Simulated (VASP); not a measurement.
# LiAl16O24 (a cell with a defect) in VASP: notebook, part 2 of 3

VASP 6.6.1. Earlier steps stand in the parts before.

## (3) Relaxation of the atoms, PBE

Input file INCAR:

```
PREC = Accurate ; ENCUT = 520
EDIFF = 1E-6 ; ISMEAR = -1
SIGMA = 0.01 ; LREAL = Auto
LASPH = True ; NELM = 60
ALGO = Normal ; ISIF = 2
LWAVE = False ; LCHARG = False
GGA = PE ; IBRION = 2
NSW = 90 ; EDIFFG = -0.02
NELECT = 194.0
```

Input file KPOINTS:

```
Automatic mesh
0
Gamma
  1 1 1
  0.25 0.25 0.25
```

Input file POSCAR:

```
LiAl16O24
1.0
    2.4039417600      1.3879164200      4.3742070900
   -4.8078835200      2.7758328500      8.7484141900
    0.0000000000     -5.5516656900      8.7484141900
Al O Li
16 24 1
Direct
    0.6478877100      0.3239438500      0.3239438500
    0.8528437100      0.4260567000      0.4269889800
    0.1478877100      0.0739438500      0.0739438500
    0.3521122900      0.1760561500      0.1760561500
    0.6438358700      0.3171628700      0.8191301300
    0.8521122900      0.4260561500      0.9260561500
    0.1476668100      0.0730514300      0.5737893300
    0.3535381900      0.1751501600      0.6751570000
    0.6470203400      0.8254857400      0.3254564900
    0.8529050100      0.9275742800      0.4268348400
    0.1478877100      0.5739438500      0.0739438500
    0.3521122900      0.6760561500      0.1760561500
    0.6486910800      0.8269928300      0.8213329600
    0.8538047500      0.9257328300      0.9265601500
    0.1477098900      0.5745834600      0.5736399000
    0.3552596700      0.6777566600      0.6735618300
    0.4442253900      0.0279604600      0.3756821900
    0.9438508600      0.1250000000      0.2780745700
    0.0561491400      0.3750000000      0.2219254300
    0.7500000000      0.2219254300      0.0280745700
    0.2500000000      0.2780745700      0.4719254300
    0.5561491400      0.4719254300      0.1250000000
    0.4450173000      0.0282102400      0.8755088000
    0.9459994900      0.1225689300      0.7765119000
    0.0484138700      0.3758032400      0.7186289600
    0.7507789300      0.2231584300      0.5265355700
    0.2500000000      0.2780745700      0.9719254300
    0.5506176000      0.4723866800      0.6256788600
    0.4438508600      0.5280745700      0.3750000000
    0.9521671900      0.6248214500      0.2820047300
    0.0545748600      0.8780538800      0.2241213400
    0.7500000000      0.7219254300      0.0280745700
    0.2497820900      0.7774839700      0.4741005400
    0.5555593800      0.9724136900      0.1251151000
    0.4438508600      0.5280745700      0.8750000000
    0.9438508600      0.6250000000      0.7780745700
    0.0559957100      0.8732882100      0.7236337700
    0.7509200400      0.7223216700      0.5291927500
    0.2539160100      0.7809170800      0.9754033900
    0.5563310900      0.9726907300      0.6249285700
    0.5081500000      0.2551610000      0.2407630000
```

Potentials or basis: VASP PAW PBE potentials, release 64 (Al, O, Li_sv).

Started as:

```
> cat potpaw_PBE.64/Al/POTCAR potpaw_PBE.64/O/POTCAR potpaw_PBE.64/Li_sv/POTCAR > POTCAR
> mpirun -np 1 vasp_std > vasp.out
```

Wall time 10 min (1 thread of Intel Xeon 6975P-C (Granite Rapids), shared host); peak memory 0.61 GiB.

Results (log left out):

- Free energy: -310.0305 eV
- Energy gained by relaxing: 40.4 meV/atom
- Ionic steps: 17
- Largest force after relaxing: 0.017 eV/Å

Forces in eV/Å, atoms in the order of the input:
```
Al  -0.008  0.001 -0.004
Al   0.004 -0.004  0.000
Al   0.000  0.006  0.002
Al   0.013 -0.011  0.003
Al   0.007  0.001  0.001
Al   0.008  0.006  0.012
Al  -0.004 -0.005 -0.005
Al  -0.003 -0.001 -0.007
Al   0.001 -0.005  0.000
Al  -0.002 -0.001  0.008
Al   0.002 -0.003 -0.003
Al  -0.004 -0.002  0.005
Al  -0.010  0.003 -0.013
Al  -0.005  0.000  0.001
Al  -0.004  0.009 -0.006
Al   0.000  0.007  0.008
O    0.007  0.002  0.011
O   -0.004  0.009 -0.001
O   -0.001  0.003  0.002
O   -0.003  0.007  0.006
O   -0.001  0.006 -0.006
O   -0.004  0.001 -0.008
O    0.001 -0.001  0.006
O    0.003 -0.005  0.003
O   -0.006  0.002  0.008
O    0.006  0.007  0.005
O   -0.016 -0.005  0.004
O    0.003 -0.014 -0.002
O   -0.009  0.001 -0.004
O    0.003  0.005 -0.008
O   -0.001 -0.001 -0.006
O    0.003  0.004  0.006
O    0.003 -0.006 -0.013
O    0.005  0.003 -0.004
O    0.001 -0.009  0.001
O    0.006 -0.008  0.000
O    0.001 -0.004  0.003
O    0.004  0.000 -0.005
O    0.004  0.002 -0.005
O    0.000  0.008  0.003
Li  -0.001 -0.007  0.001
```

The path:
| step | energy change (eV) | largest force (eV/Å) | pressure (GPa) |
| --- | --- | --- | --- |
| 1 | 0.0000 | 5.0824 | -2.37 |
| 2 | -0.6816 | 2.6465 | -1.72 |
| 3 | -1.2535 | 0.9490 | -2.51 |
| 4 | -1.4918 | 0.8135 | -2.69 |
| 5 | -1.4919 | 0.8038 | -2.69 |
| 6 | -1.5883 | 0.2839 | -2.77 |
| 7 | -1.5960 | 0.3540 | -2.77 |
| 8 | -1.6313 | 0.2264 | -2.75 |
| 9 | -1.6314 | 0.2351 | -2.74 |
| 10 | -1.6488 | 0.0835 | -2.71 |
| 11 | -1.6493 | 0.0977 | -2.71 |
| 12 | -1.6541 | 0.0707 | -2.73 |
| 13 | -1.6546 | 0.0786 | -2.73 |
| 14 | -1.6560 | 0.0527 | -2.74 |
| 15 | -1.6560 | 0.0421 | -2.74 |
| 16 | -1.6563 | 0.0308 | -2.74 |
| 17 | -1.6564 | 0.0173 | -2.74 |

Final structure:
```
Al O Li
1.0
     2.40394    1.38792    4.37421
    -4.80788    2.77583    8.74841
     0.00000   -5.55167    8.74841
Al O Li
16 24 1
Cartesian
  0.0016 0.0084 8.7403
  -0.0151 -0.0174 11.3107
  0.0144 0.0217 1.8158
  -0.0029 -0.0043 4.3860
  -0.0030 -2.7797 12.8744
  -0.0163 -2.7515 15.5564
  0.0153 -2.7960 6.3177
  0.0024 -2.7678 9.0001
  -2.4032 1.3866 12.8737
  -2.3833 1.3782 15.5587
  -2.4254 1.4017 6.3172
  -2.4056 1.3934 9.0025
  -2.4027 -1.3814 17.2358
  -2.3957 -1.3806 19.9168
  -2.4127 -1.3917 10.7077
  -2.4055 -1.3903 13.3885
  0.8791 -1.3527 5.4484
  1.6048 0.0924 7.6320
  -1.6055 -0.0886 5.4947
  0.7184 1.4486 5.4261
  -0.7191 -1.4453 7.7000
  -0.8801 1.3569 7.6780
  0.9454 -4.1495 9.8105
  1.6685 -2.6576 12.0343
  -1.6694 -2.8900 9.8398
  0.7292 -1.2738 9.9101
  -0.7296 -4.2738 11.9636
  -0.9465 -1.3976 12.0645
  -1.4697 0.0255 9.9078
  -0.7204 1.5106 12.0533
  -4.0879 1.2689 9.8238
  -1.6659 2.8881 9.8334
  -3.1429 -0.1081 12.0431
  -3.3385 2.7545 11.9684
  -1.4651 -2.7879 14.2259
  -0.7381 -1.2692 16.4050
  -4.0707 -1.5026 14.2183
  -1.6786 0.1249 14.2256
  -3.1304 -2.8970 16.3996
  -3.3437 0.0158 16.3973
  0.0002 0.0031 6.5629
```

Levels at points of the mesh, in eV from the Fermi level:
```
           k point  band 94  band 95  band 96  band 97  band 98  band 99  band 100  band 101
(0.25, 0.25, 0.25)    -0.56    -0.54    -0.33    -0.29     6.47     8.62      8.84      8.87
```

Caveat: the k points lie up to 1.22 Å⁻¹ apart, too coarse for converged energies, forces and pressures; the cell carries a net charge on a neutralising background, which shifts energy and pressure; the cell is charged against a uniform background, so pressure and absolute levels hang on convention; the cutoff is under 1.25 times the usual one of these potentials, so pressure, stress and relaxed cells hold a basis-set (Pulay) error.

## (4) Single point, PBE

Input file INCAR:

```
SYSTEM = LiAl16O24
  ALGO = Normal
  EDIFF = 1E-6
  ENCUT = 650
  GGA = PE
  GGA_COMPAT = .FALSE.
  ISIF = 2
  ISMEAR = -1
  ISYM = -1
  LASPH = .TRUE.
  LCHARG = .TRUE.
  LELF = .TRUE.
  LREAL = Auto
  LVHAR = .TRUE.
  LWAVE = .FALSE.
  NBANDS = 124
  NELECT = 194.0
  NELM = 120
  PREC = Accurate
  SIGMA = 0.01
```

Input file KPOINTS:

```
explicit points
1
Reciprocal
  0.25000000   0.25000000   0.25000000 1
```

Input file POSCAR:

```
LiAl16O24
1.0
    2.4039417600      1.3879164200      4.3742070900
   -4.8078835200      2.7758328500      8.7484141900
    0.0000000000     -5.5516656900      8.7484141900
Al O Li
16 24 1
Direct
    0.6433249463      0.3231726049      0.3274792665
    0.8508154067      0.4263657680      0.4274075153
    0.1447751838      0.0751762578      0.0744905459
    0.3498384852      0.1739615930      0.1796948509
    0.6418075664      0.3174719325      0.8195486678
    0.8313948597      0.4185090298      0.9175090537
    0.1456385008      0.0733604943      0.5742078637
    0.3515098886      0.1754592215      0.6755755365
    0.6449920381      0.8257948077      0.3258750235
    0.8508767081      0.9278833448      0.4272533752
    0.1651345998      0.5827072214      0.0839709258
    0.3546680893      0.6837772173      0.1819186210
    0.6466627749      0.8273018920      0.8217514919
    0.8517764411      0.9260418987      0.9269786899
    0.1456815801      0.5748925253      0.5740584383
    0.3532313646      0.6780657238      0.6739803613
    0.4421970851      0.0282695240      0.3761007292
    0.9425578956      0.1276307901      0.2774262527
    0.0626657481      0.3803629331      0.2160335376
    0.7446640860      0.2199943867      0.0256540893
    0.2476068004      0.2786406482      0.4718521260
    0.5720667746      0.4708735040      0.1214401640
    0.4429889988      0.0285193066      0.8759273355
    0.9439711813      0.1228779949      0.7769304374
    0.0463855660      0.3761123012      0.7190474971
    0.7487506232      0.2234674954      0.5269541024
    0.2348073057      0.2836771414      0.9695796846
    0.5485892954      0.4726957438      0.6260973974
    0.4479308870      0.5285661642      0.3753633386
    0.9501388852      0.6251305189      0.2824232620
    0.0525465537      0.8783629479      0.2245398724
    0.7616745766      0.7175759125      0.0319166044
    0.2477537804      0.7777930312      0.4745190760
    0.5535310766      0.9727227541      0.1255336366
    0.4244438949      0.5303615964      0.8800405333
    0.9338269437      0.6208780084      0.7854388652
    0.0539674007      0.8735972732      0.7240523031
    0.7488917324      0.7226307348      0.5296112890
    0.2518876998      0.7812261409      0.9758219207
    0.5543027802      0.9729997962      0.6253471015
    0.9981478061      0.5007009987      0.0006968696
```

Started as:

```
> cat potpaw_PBE.64/Al/POTCAR potpaw_PBE.64/O/POTCAR potpaw_PBE.64/Li_sv/POTCAR > POTCAR
> mpirun -np 1 vasp_std > vasp.out
```

It took 4 min on 1 thread of Intel Xeon Platinum 8175M at 2.50GHz (Skylake/Cascade Lake), shared host; peak memory 0.74 GiB.

It converged, with:

* Free energy: -310.1677 eV
* Largest force: 0.023 eV/Å

Forces in eV/Å, atoms in the order of the input:
```
Al  -0.005 -0.004 -0.002
Al   0.000  0.007  0.011
Al  -0.003  0.007 -0.022
Al   0.007 -0.005  0.007
Al   0.011  0.005 -0.001
Al  -0.011 -0.007 -0.002
Al  -0.001 -0.001 -0.006
Al  -0.002 -0.002 -0.002
Al   0.003  0.001 -0.003
Al   0.004 -0.005  0.008
Al   0.000  0.008  0.006
Al  -0.004 -0.002  0.003
Al  -0.008  0.002 -0.004
Al   0.003  0.004  0.015
Al   0.005  0.000 -0.021
Al  -0.007  0.003  0.009
O   -0.002 -0.003 -0.001
O    0.000 -0.004  0.001
O    0.003 -0.006  0.006
O    0.002 -0.007 -0.003
O    0.005  0.000  0.000
O    0.002 -0.012  0.000
O    0.003  0.000 -0.005
O   -0.002  0.002 -0.003
O    0.003  0.000 -0.001
O    0.003 -0.002 -0.002
O    0.006 -0.001  0.001
O   -0.003 -0.004  0.002
O    0.003  0.002 -0.003
O   -0.005 -0.002  0.003
O    0.002 -0.003  0.002
O   -0.004  0.002 -0.001
O   -0.001  0.001  0.001
O   -0.002 -0.001  0.004
O   -0.001  0.011 -0.001
O   -0.004  0.005 -0.005
O    0.001  0.005 -0.002
O   -0.003 -0.002  0.001
O   -0.002  0.008  0.003
O    0.004  0.000  0.001
Li   0.002 -0.002  0.007
```

Levels at points of the mesh, in eV from the Fermi level:
```
           k point  band 95  band 96  band 97  band 98  band 99  band 100
(0.25, 0.25, 0.25)    -0.63    -0.43    -0.39     6.38     8.53      8.74
```

Caveat: the cell carries a net charge on a neutralising background, which shifts energy and pressure; the cell is charged against a uniform background, so pressure and absolute levels hang on convention.

## (5) Single point, PBE

Input file INCAR:

```
ALGO = Normal ; EDIFF = 1E-6
ENCUT = 650 ; GGA = PE
GGA_COMPAT = False ; ISIF = 2
ISMEAR = -1 ; ISYM = -1
LASPH = True ; LCHARG = True
LELF = True ; LREAL = Auto
LVHAR = True ; LWAVE = False
NBANDS = 124 ; NELECT = 194.0
NELM = 120 ; PREC = Accurate
SIGMA = 0.01
```

KPOINTS is that of step 4.

Input file POSCAR:

```
LiAl16O24
1.0
    2.4039417600      1.3879164200      4.3742070900
   -4.8078835200      2.7758328500      8.7484141900
    0.0000000000     -5.5516656900      8.7484141900
Al O Li
16 24 1
Direct
    0.6667795750      0.3336797735      0.3320774439
    0.8562110597      0.4316472634      0.4331449705
    0.1434285778      0.0693253953      0.0668741042
    0.3329285309      0.1673029272      0.1678960770
    0.6463392325      0.3242122143      0.8245662820
    0.8514206937      0.4294222075      0.9233275686
    0.1482127852      0.0715263838      0.5766929334
    0.3533471591      0.1767366030      0.6754316851
    0.6472595825      0.8238375607      0.3242354782
    0.8547668896      0.9237278887      0.4274614785
    0.1449239732      0.5772369596      0.0725429417
    0.3524207136      0.6771258405      0.1757806262
    0.6471798001      0.8239588234      0.8227543657
    0.8530728568      0.9253279400      0.9248335237
    0.1465691552      0.5756293230      0.5751905774
    0.3524502220      0.6770037425      0.6772654689
    0.4353507300      0.0352006949      0.3702545612
    0.9260226973      0.1297591435      0.2797438512
    0.0736691966      0.3712093095      0.2202394750
    0.7364364339      0.2193483771      0.0330552449
    0.2632162440      0.2816256875      0.4669545094
    0.5643333099      0.4657631937      0.1297490615
    0.4454832986      0.0266610932      0.8722919708
    0.9445898755      0.1256603271      0.7778708275
    0.0550798169      0.3752822300      0.7221393385
    0.7534225339      0.2255430196      0.5306348414
    0.2462506454      0.2754267272      0.9693538835
    0.5541666140      0.4743178754      0.6277181553
    0.4517380577      0.5321300936      0.3745541667
    0.9494985179      0.6251012231      0.2779599055
    0.0501763065      0.8758576734      0.2220686848
    0.7492423425      0.7215840265      0.0279970016
    0.2504093831      0.7793858877      0.4720266831
    0.5479569773      0.9688401964      0.1254557949
    0.4441233114      0.5271935365      0.8770045414
    0.9437558853      0.6258453634      0.7776574320
    0.0558713369      0.8751107383      0.7223557277
    0.7493238539      0.7242906100      0.5271764185
    0.2503164469      0.7766775145      0.9728523999
    0.5555236980      0.9737817599      0.6229974347
    0.4997396066      0.2504587680      0.2500852985
```

Started as:

```
> cat potpaw_PBE.64/Al/POTCAR potpaw_PBE.64/O/POTCAR potpaw_PBE.64/Li_sv/POTCAR > POTCAR
> mpirun -np 1 vasp_std > vasp.out
```

Wall time 3.9 min (1 thread of Intel Xeon Platinum 8175M at 2.50GHz (Skylake/Cascade Lake), shared host); peak memory 0.74 GiB.

It converged, with:

```yaml
Free_energy: -310.1655 eV
Largest_force: 0.020 eV/Å
```

Forces in eV/Å, atoms in the order of the input:
```
Al  -0.001 -0.002 -0.004
Al  -0.005 -0.011  0.008
Al   0.010  0.011 -0.009
Al   0.009  0.006  0.005
Al   0.005  0.002 -0.006
Al   0.001  0.001  0.012
Al  -0.002  0.002 -0.013
Al  -0.009 -0.005  0.012
Al   0.006  0.004 -0.011
Al  -0.002  0.003  0.010
Al  -0.004  0.000 -0.009
Al  -0.009 -0.002  0.011
Al   0.005  0.003 -0.007
Al  -0.006 -0.006  0.018
Al  -0.001  0.005 -0.012
Al   0.000 -0.003  0.005
O    0.004 -0.003 -0.003
O    0.006 -0.001  0.004
O   -0.007  0.000 -0.004
O    0.000  0.004 -0.004
O    0.001 -0.004  0.002
O   -0.005  0.002  0.004
O    0.000 -0.003 -0.001
O   -0.003 -0.003  0.001
O    0.001  0.001 -0.001
O    0.004 -0.002  0.002
O   -0.002  0.001 -0.002
O    0.001  0.001  0.000
O   -0.005 -0.002  0.000
O    0.004  0.000 -0.003
O   -0.003  0.000  0.001
O   -0.001 -0.002 -0.001
O    0.001  0.002  0.000
O    0.006  0.002 -0.003
O    0.001 -0.004  0.000
O   -0.002 -0.002 -0.001
O    0.001  0.001  0.001
O    0.002 -0.002 -0.002
O   -0.002  0.002  0.000
O    0.002  0.002 -0.001
Li   0.000  0.004  0.001
```

Levels at points of the mesh, in eV from the Fermi level:
```tsv
k point	band 94	band 95	band 96	band 97	band 98	band 99	band 100	band 101
(0.25, 0.25, 0.25)	-0.66	-0.63	-0.43	-0.39	6.38	8.53	8.75	8.78
```

Caveat: the cell carries a net charge on a neutralising background, which shifts energy and pressure; the cell is charged against a uniform background, so pressure and absolute levels hang on convention.

[end of part 2 of 3]
